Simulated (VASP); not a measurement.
# LiIn (Fd-3m) in VASP: a series of runs

LiIn is run at these levels: PBEsol; tasks: single point.

All numbers are computed with VASP 6.6.1; they aren't measurements. Logs are shortened: lines on timing, memory, paths and dates and some standing lists are left out, and cuts for length are marked.

### Step 1. The cell of the first run

The structure is cubic, space group Fd-3m (No. 227). The conventional cell has a = 6.786 Å, b = 6.786 Å, c = 6.786 Å, α = 90.00°, β = 90.00°, γ = 90.00°. Li (site symmetry -43m) has 4 Li at 2.94 Å and 10 In at 2.94 to 3.39 Å within 3.9 Å. In (site symmetry -43m) has 10 Li at 2.94 to 3.39 Å and 4 In at 2.94 Å within 3.9 Å.

### Step 2. Single point, PBEsol

Input file INCAR:

```
SYSTEM = LiIn
ALGO     = Normal         ! electronic algorithm
EDIFF    = 1E-7           ! SCF threshold, eV
ENCUT    = 520            ! plane-wave cutoff, eV
GGA      = PS             ! functional
ISIF     = 2              ! what is computed and relaxed
ISMEAR   = 1              ! smearing method
LASPH    = .True.         ! aspherical terms in the spheres
LCHARG   = .True.         ! write CHGCAR
LELF     = .True.         ! ELF
LREAL    = .False.        ! projectors in reciprocal space
LVHAR    = .True.       
LWAVE    = .False.        ! write WAVECAR
NBANDS   = 24             ! bands
NELM     = 80             ! most SCF steps
PREC     = Accurate       ! precision mode
SIGMA    = 0.1            ! smearing width, eV
```

Input file KPOINTS:

```
k-points
0
Gamma
  7 7 7
  0 0 0
```

Input file POSCAR:

```
LiIn
1.0
    0.0000000000      3.3930000000      3.3930000000
    3.3930000000      0.0000000000      3.3930000000
    3.3930000000      3.3930000000      0.0000000000
Li In
2 2
Direct
    0.5000000000      0.5000000000      0.5000000000
    0.7500000000      0.7500000000      0.7500000000
    0.0000000000      0.0000000000      0.0000000000
    0.2500000000      0.2500000000      0.2500000000
```

Potentials or basis: VASP PAW PBE potentials, release 64 (Li_sv, In_d).

Launch:

```bash
$ cat potpaw_PBE.64/Li_sv/POTCAR potpaw_PBE.64/In_d/POTCAR > POTCAR
$ mpirun -np 1 vasp_std > vasp.out
```

OUTCAR:

```text
SYSTEM = LiIn
   EDIFF = 1E-7
   ENCUT = 520
   GGA = PS
   ISIF = 2
   ISMEAR = 1
   LASPH = .True.
   LREAL = .False.
   NELM = 80
   PREC = Accurate

 ion  position               nearest neighbor table
   1  0.500  0.500  0.500-   4 2.94   4 2.94   4 2.94   4 2.94
   2  0.750  0.750  0.750-   3 2.94   3 2.94   3 2.94   3 2.94
   3  0.000  0.000  0.000-   2 2.94   2 2.94   2 2.94   2 2.94   4 2.94   4 2.94   4 2.94   4 2.94

   4  0.250  0.250  0.250-   3 2.94   3 2.94   3 2.94   1 2.94   3 2.94   1 2.94   1 2.94   1 2.94

  LATTYP: Found a face centered cubic cell.
 ALAT       =     6.7860000000

  Lattice vectors:

 A1 = (   0.0000000000,   3.3930000000,   3.3930000000)
 A2 = (   3.3930000000,   0.0000000000,   3.3930000000)
 A3 = (   3.3930000000,   3.3930000000,   0.0000000000)

Analysis of symmetry for initial positions (statically):
=====================================================================
 Subroutine PRICEL returns:
 Original cell was already a primitive cell.

 Routine SETGRP: Setting up the symmetry group for a
 face centered cubic supercell.

 Subroutine GETGRP returns: Found 48 space group operations
 (whereof 24 operations were pure point group operations)
 out of a pool of 48 trial point group operations.

The static configuration has the point symmetry T_d .
 The point group associated with its full space group is O_h .

Analysis of symmetry for dynamics (positions and initial velocities):
=====================================================================
 Subroutine PRICEL returns:
 Original cell was already a primitive cell.

 Routine SETGRP: Setting up the symmetry group for a
 face centered cubic supercell.

 Subroutine GETGRP returns: Found 48 space group operations
 (whereof 24 operations were pure point group operations)
 out of a pool of 48 trial point group operations.

The dynamic configuration has the point symmetry T_d .
 The point group associated with its full space group is O_h .

 Subroutine INISYM returns: Found 48 space group operations
 (whereof 24 operations are pure point group operations),
 and found     1 'primitive' translations

----------------------------------------------------------------------------------------

[... 86 lines left out ...]
   LNONCOLLINEAR =      F non collinear calculations
   LSORBIT =      F    spin-orbit coupling
   LASPH  =      T    aspherical Exc in radial PAW
   ENCUT  =  520.0 eV  38.22 Ry    6.18 a.u.   8.92  8.92  8.92*2*pi/ulx,y,z
   NELM   =     80;   NELMIN=  2; NELMDL= -5     # of ELM steps
   EDIFF  = 0.1E-06   stopping-criterion for ELM
   LREAL  =      F    real-space projection
   EDIFFG = 0.1E-05   stopping-criterion for IOM
   NSW    =      0    number of steps for IOM
   IBRION =     -1    ionic relax: 0-MD 1-quasi-New 2-CG
   NFREE  =      0    steps in history (QN), initial steepest desc. (CG)
   ISIF   =      2    stress and relaxation
   ISYM   =      2    0-nonsym 1-usesym 2-fastsym
   POTIM  = 0.5000    time-step for ionic-motion
   TEBEG  =    0.0;   TEEND  =   0.0 temperature during run
   PSTRESS=    0.0 pullay stress
   NELECT =      32.0000    total number of electrons
   NUPDOWN=      -1.0000    fix difference up-down
   EMIN   =  10.00;   EMAX   =-10.00  energy-range for DOS
   EFERMI =   0.00;   METHOD = LEGACY
   ISMEAR =     1;   SIGMA  =   0.10  broadening in eV -4-tet -1-fermi 0-gaus
   EFERMI_NEDOS =   21; number of points for ismear=-14 and -15
   IALGO  =     38    algorithm
   IMIX   =      4    mixing-type and parameters
     AMIX     =   0.40;   BMIX     =  1.00
     AMIX_MAG =   1.60;   BMIX_MAG =  1.00
  volume/ion in A,a.u.               =      19.53       131.80
  Fermi-wavevector in a.u.,A,eV,Ry     =   1.215806  2.297540 20.111919  1.478184
  Thomas-Fermi vector in A             =   2.351181
   LORBIT       =      0    0 simple, 1 ext, 2 COOP (PROOUT), +10 PAW based schemes
   GGA     = PS    functional components
   LHFCALC =     F    Hartree Fock is set to
   AEXX    =    0.0000 exact exchange contribution
   IVDW    =     0    specifies the selected vdW correction
   LEPSILON=     F    determine dielectric tensor
   LRPA    =     F    only Hartree local field effects (RPA)
 non-spin polarized calculation
 Methfessel and Paxton  Order N= 1 SIGMA  =   0.10
  energy-cutoff  :      520.00
  volume of cell :       78.12
 maximum number of plane-waves:      2126
   NGX = 17   NGY = 17   NGZ = 17

 number of electron      31.9999985 magnetization

 Free energy of the ion-electron system (eV)
  ---------------------------------------------------
  ext. energy  EPLUGINS =         0.00000000
  ---------------------------------------------------
  free energy    TOTEN  =       -11.08695009 eV

  energy without entropy =      -11.08629430  energy(sigma->0) =      -11.08673149

 E-fermi :   6.4109     XC(G=0):  -9.6069

 val. band max:        6.4099394440   @ k =   0.4286   0.0000   0.0000
 cond. band min:       6.4657828789   @ k =   0.4286   0.4286   0.0000
 fundamental gap:      0.0558434349
 Fermi energy:         6.4109333016

 k-point     1 :       0.0000    0.0000    0.0000
  band No.  band energies     occupation
      1     -40.4689      2.00000
      2     -40.4485      2.00000
      3      -8.8274      2.00000
      4      -8.8274      2.00000
      5      -8.8274      2.00000
      6      -8.7765      2.00000
[... 529 lines left out ...]
     23      13.2345      0.00000
     24      14.9813      0.00000

------------------------ aborting loop because EDIFF is reached ----------------------------------------

  FORCE on cell =-STRESS in cart. coord.  units (eV):
  Direction    XX          YY          ZZ          XY          YZ          ZX
  --------------------------------------------------------------------------------------
  -------------------------------------------------------------------------------------
  Total       -0.1028378     -0.1028378     -0.1028378     -0.0000000      0.0000000      0.0000000
  in kB       -2.1090256     -2.1090256     -2.1090256     -0.0000000      0.0000000      0.0000000
  external PRESSURE =      -2.1090256 kB  Pullay stress =       0.0000000 kB

 VOLUME and BASIS-vectors are now :
 -----------------------------------------------------------------------------
  energy-cutoff  :      520.00
  volume of cell :       78.12
      direct lattice vectors                 reciprocal lattice vectors
     0.000000000  3.393000000  3.393000000    -0.147362216  0.147362216  0.147362216
     3.393000000  0.000000000  3.393000000     0.147362216 -0.147362216  0.147362216
     3.393000000  3.393000000  0.000000000     0.147362216  0.147362216 -0.147362216

 POSITION                                       TOTAL-FORCE (eV/Angst)
 -----------------------------------------------------------------------------------
      3.39300      3.39300      3.39300         0.000000     -0.000000      0.000000
      5.08950      5.08950      5.08950        -0.000000     -0.000000     -0.000000
      0.00000      0.00000      0.00000        -0.000000     -0.000000     -0.000000
      1.69650      1.69650      1.69650         0.000000      0.000000      0.000000
 -----------------------------------------------------------------------------------
    total drift:                                0.000000      0.000000      0.000000

  FREE ENERGIE OF THE ION-ELECTRON SYSTEM (eV)
  ---------------------------------------------------
  free  energy   TOTEN  =       -11.0869500867 eV

  energy  without entropy=      -11.0862943005  energy(sigma->0) =      -11.08673149
```

OSZICAR:

```text
N       E                     dE             d eps       ncg     rms          rms(c)
DAV:   1     0.263499214869E+03    0.26350E+03   -0.14726E+04   960   0.167E+03
DAV:   2     0.127348641064E+02   -0.25076E+03   -0.24240E+03  1000   0.403E+02
DAV:   3    -0.879522962273E+01   -0.21530E+02   -0.21262E+02  1488   0.119E+02
DAV:   4    -0.111415778250E+02   -0.23463E+01   -0.22912E+01  1720   0.309E+01
DAV:   5    -0.113149038155E+02   -0.17333E+00   -0.17329E+00  1360   0.503E+00    0.536E+00
DAV:   6    -0.111232725500E+02    0.19163E+00   -0.38464E-01  1264   0.935E+00    0.249E+00
DAV:   7    -0.110905362647E+02    0.32736E-01   -0.87800E-02  1368   0.375E+00    0.672E-01
DAV:   8    -0.110874292107E+02    0.31071E-02   -0.91457E-03  1736   0.100E+00    0.267E-01
DAV:   9    -0.110869397912E+02    0.48942E-03   -0.58683E-04  1504   0.207E-01    0.553E-02
DAV:  10    -0.110869501950E+02   -0.10404E-04   -0.86010E-05  1344   0.523E-02    0.135E-02
DAV:  11    -0.110869500230E+02    0.17193E-06   -0.54079E-06  1488   0.139E-02    0.102E-02
DAV:  12    -0.110869500867E+02   -0.63637E-07   -0.37940E-07  1256   0.585E-03
   1 F= -.11086950E+02 E0= -.11086731E+02  d E =-.655786E-03
```

Wall time 70 s (1 thread of Intel Xeon 8259CL, shared host); peak memory 0.21 GiB.

What came out:

| Item | Value |
| --- | --- |
| Free energy | -11.0870 eV |
| Band gap on the k mesh | zero (band 16 reaches 7.05 eV, above the bottom of band 17 at 6.33 eV) |

Levels at points of the mesh, in eV from the Fermi level:
```csv
k point,band 13,band 14,band 15,band 16,band 17,band 18,band 19,band 20
"(0.00, 0.00, 0.00)",-9.35,0.55,0.64,0.64,0.64,1.02,1.02,1.02
```

Caveat: the cutoff is under 1.25 times the usual one of these potentials, so pressure, stress and relaxed cells hold a basis-set (Pulay) error; the PAW data sets were made with another functional, which shifts forces and pressure a little; spin-orbit coupling is left out, which moves the levels of the heavy elements.

### Step 3. Single point, PBEsol

Input file INCAR:

```
PREC     = Accurate       # precision mode
ENCUT    = 520            # plane-wave cutoff, eV
EDIFF    = 1E-7           # SCF threshold, eV
ISMEAR   = 1              # smearing method
SIGMA    = 0.1            # smearing width, eV
LREAL    = False          # projectors in reciprocal space
LASPH    = True           # aspherical terms in the spheres
NELM     = 80             # most SCF steps
ALGO     = Normal         # electronic algorithm
ISIF     = 2              # what is computed and relaxed
LWAVE    = False          # write WAVECAR
LCHARG   = True           # write CHGCAR
GGA      = PS             # functional
LELF     = True           # ELF
LVHAR    = True         
NBANDS   = 24             # bands
```

Input file KPOINTS:

```
regular mesh
0
Gamma
  7 7 7
```

POSCAR is that of step 2.

Potentials or basis: VASP PAW PBE potentials, release 64 (Li_sv, In_d).

Launch:

```bash
$ cat potpaw_PBE.64/Li_sv/POTCAR potpaw_PBE.64/In_d/POTCAR > POTCAR
$ mpirun -np 1 vasp_std > vasp.out
```

OUTCAR:

```text
PREC = Accurate
   ENCUT = 520
   EDIFF = 1E-7
   ISMEAR = 1
   LREAL = False
   LASPH = True
   NELM = 80
   ISIF = 2
   GGA = PS

 ion  position               nearest neighbor table
   1  0.500  0.500  0.500-   4 2.94   4 2.94   4 2.94   4 2.94
   2  0.750  0.750  0.750-   3 2.94   3 2.94   3 2.94   3 2.94
   3  0.000  0.000  0.000-   2 2.94   2 2.94   2 2.94   2 2.94   4 2.94   4 2.94   4 2.94   4 2.94

   4  0.250  0.250  0.250-   3 2.94   3 2.94   3 2.94   1 2.94   3 2.94   1 2.94   1 2.94   1 2.94
[... 735 lines left out ...]
  Direction    XX          YY          ZZ          XY          YZ          ZX
  --------------------------------------------------------------------------------------
  -------------------------------------------------------------------------------------
  Total       -0.1028378     -0.1028378     -0.1028378     -0.0000000      0.0000000      0.0000000
  in kB       -2.1090256     -2.1090256     -2.1090256     -0.0000000      0.0000000      0.0000000
  external PRESSURE =      -2.1090256 kB  Pullay stress =       0.0000000 kB

 VOLUME and BASIS-vectors are now :
 -----------------------------------------------------------------------------
  energy-cutoff  :      520.00
  volume of cell :       78.12
      direct lattice vectors                 reciprocal lattice vectors
     0.000000000  3.393000000  3.393000000    -0.147362216  0.147362216  0.147362216
     3.393000000  0.000000000  3.393000000     0.147362216 -0.147362216  0.147362216
     3.393000000  3.393000000  0.000000000     0.147362216  0.147362216 -0.147362216

 POSITION                                       TOTAL-FORCE (eV/Angst)
 -----------------------------------------------------------------------------------
      3.39300      3.39300      3.39300         0.000000     -0.000000      0.000000
      5.08950      5.08950      5.08950        -0.000000     -0.000000     -0.000000
      0.00000      0.00000      0.00000        -0.000000     -0.000000     -0.000000
      1.69650      1.69650      1.69650         0.000000      0.000000      0.000000
 -----------------------------------------------------------------------------------
    total drift:                                0.000000      0.000000      0.000000

  FREE ENERGIE OF THE ION-ELECTRON SYSTEM (eV)
  ---------------------------------------------------
  free  energy   TOTEN  =       -11.0869500867 eV

  energy  without entropy=      -11.0862943005  energy(sigma->0) =      -11.08673149
```

stdout:

```text
POSCAR found type information on POSCAR LiIn
 POSCAR found :  2 types and       4 ions
 scaLAPACK will be used
 -----------------------------------------------------------------------------
|                                                                             |
|                                                                             |
|     You enforced a specific xc type in the INCAR file but a different       |
|     I HOPE YOU KNOW WHAT YOU ARE DOING!                                     |
|                                                                             |
 -----------------------------------------------------------------------------

 LDA part: xc-table for (Slater+PW92), standard interpolation
 POSCAR, INCAR and KPOINTS ok, starting setup
 FFT: planning ... GRIDC
 FFT: planning ... GRID_SOFT
 FFT: planning ... GRID
 WAVECAR not read
 entering main loop
```

It took 67 s on 1 thread of Intel Xeon 8259CL, shared host; peak memory 0.21 GiB.

Results:

- Free energy: -11.0870 eV
- Band gap on the k mesh: zero (band 16 reaches 7.05 eV, above the bottom of band 17 at 6.33 eV)

Caveat: the cutoff is under 1.25 times the usual one of these potentials, so pressure, stress and relaxed cells hold a basis-set (Pulay) error; the PAW data sets were made with another functional, which shifts forces and pressure a little; spin-orbit coupling is left out, which moves the levels of the heavy elements.
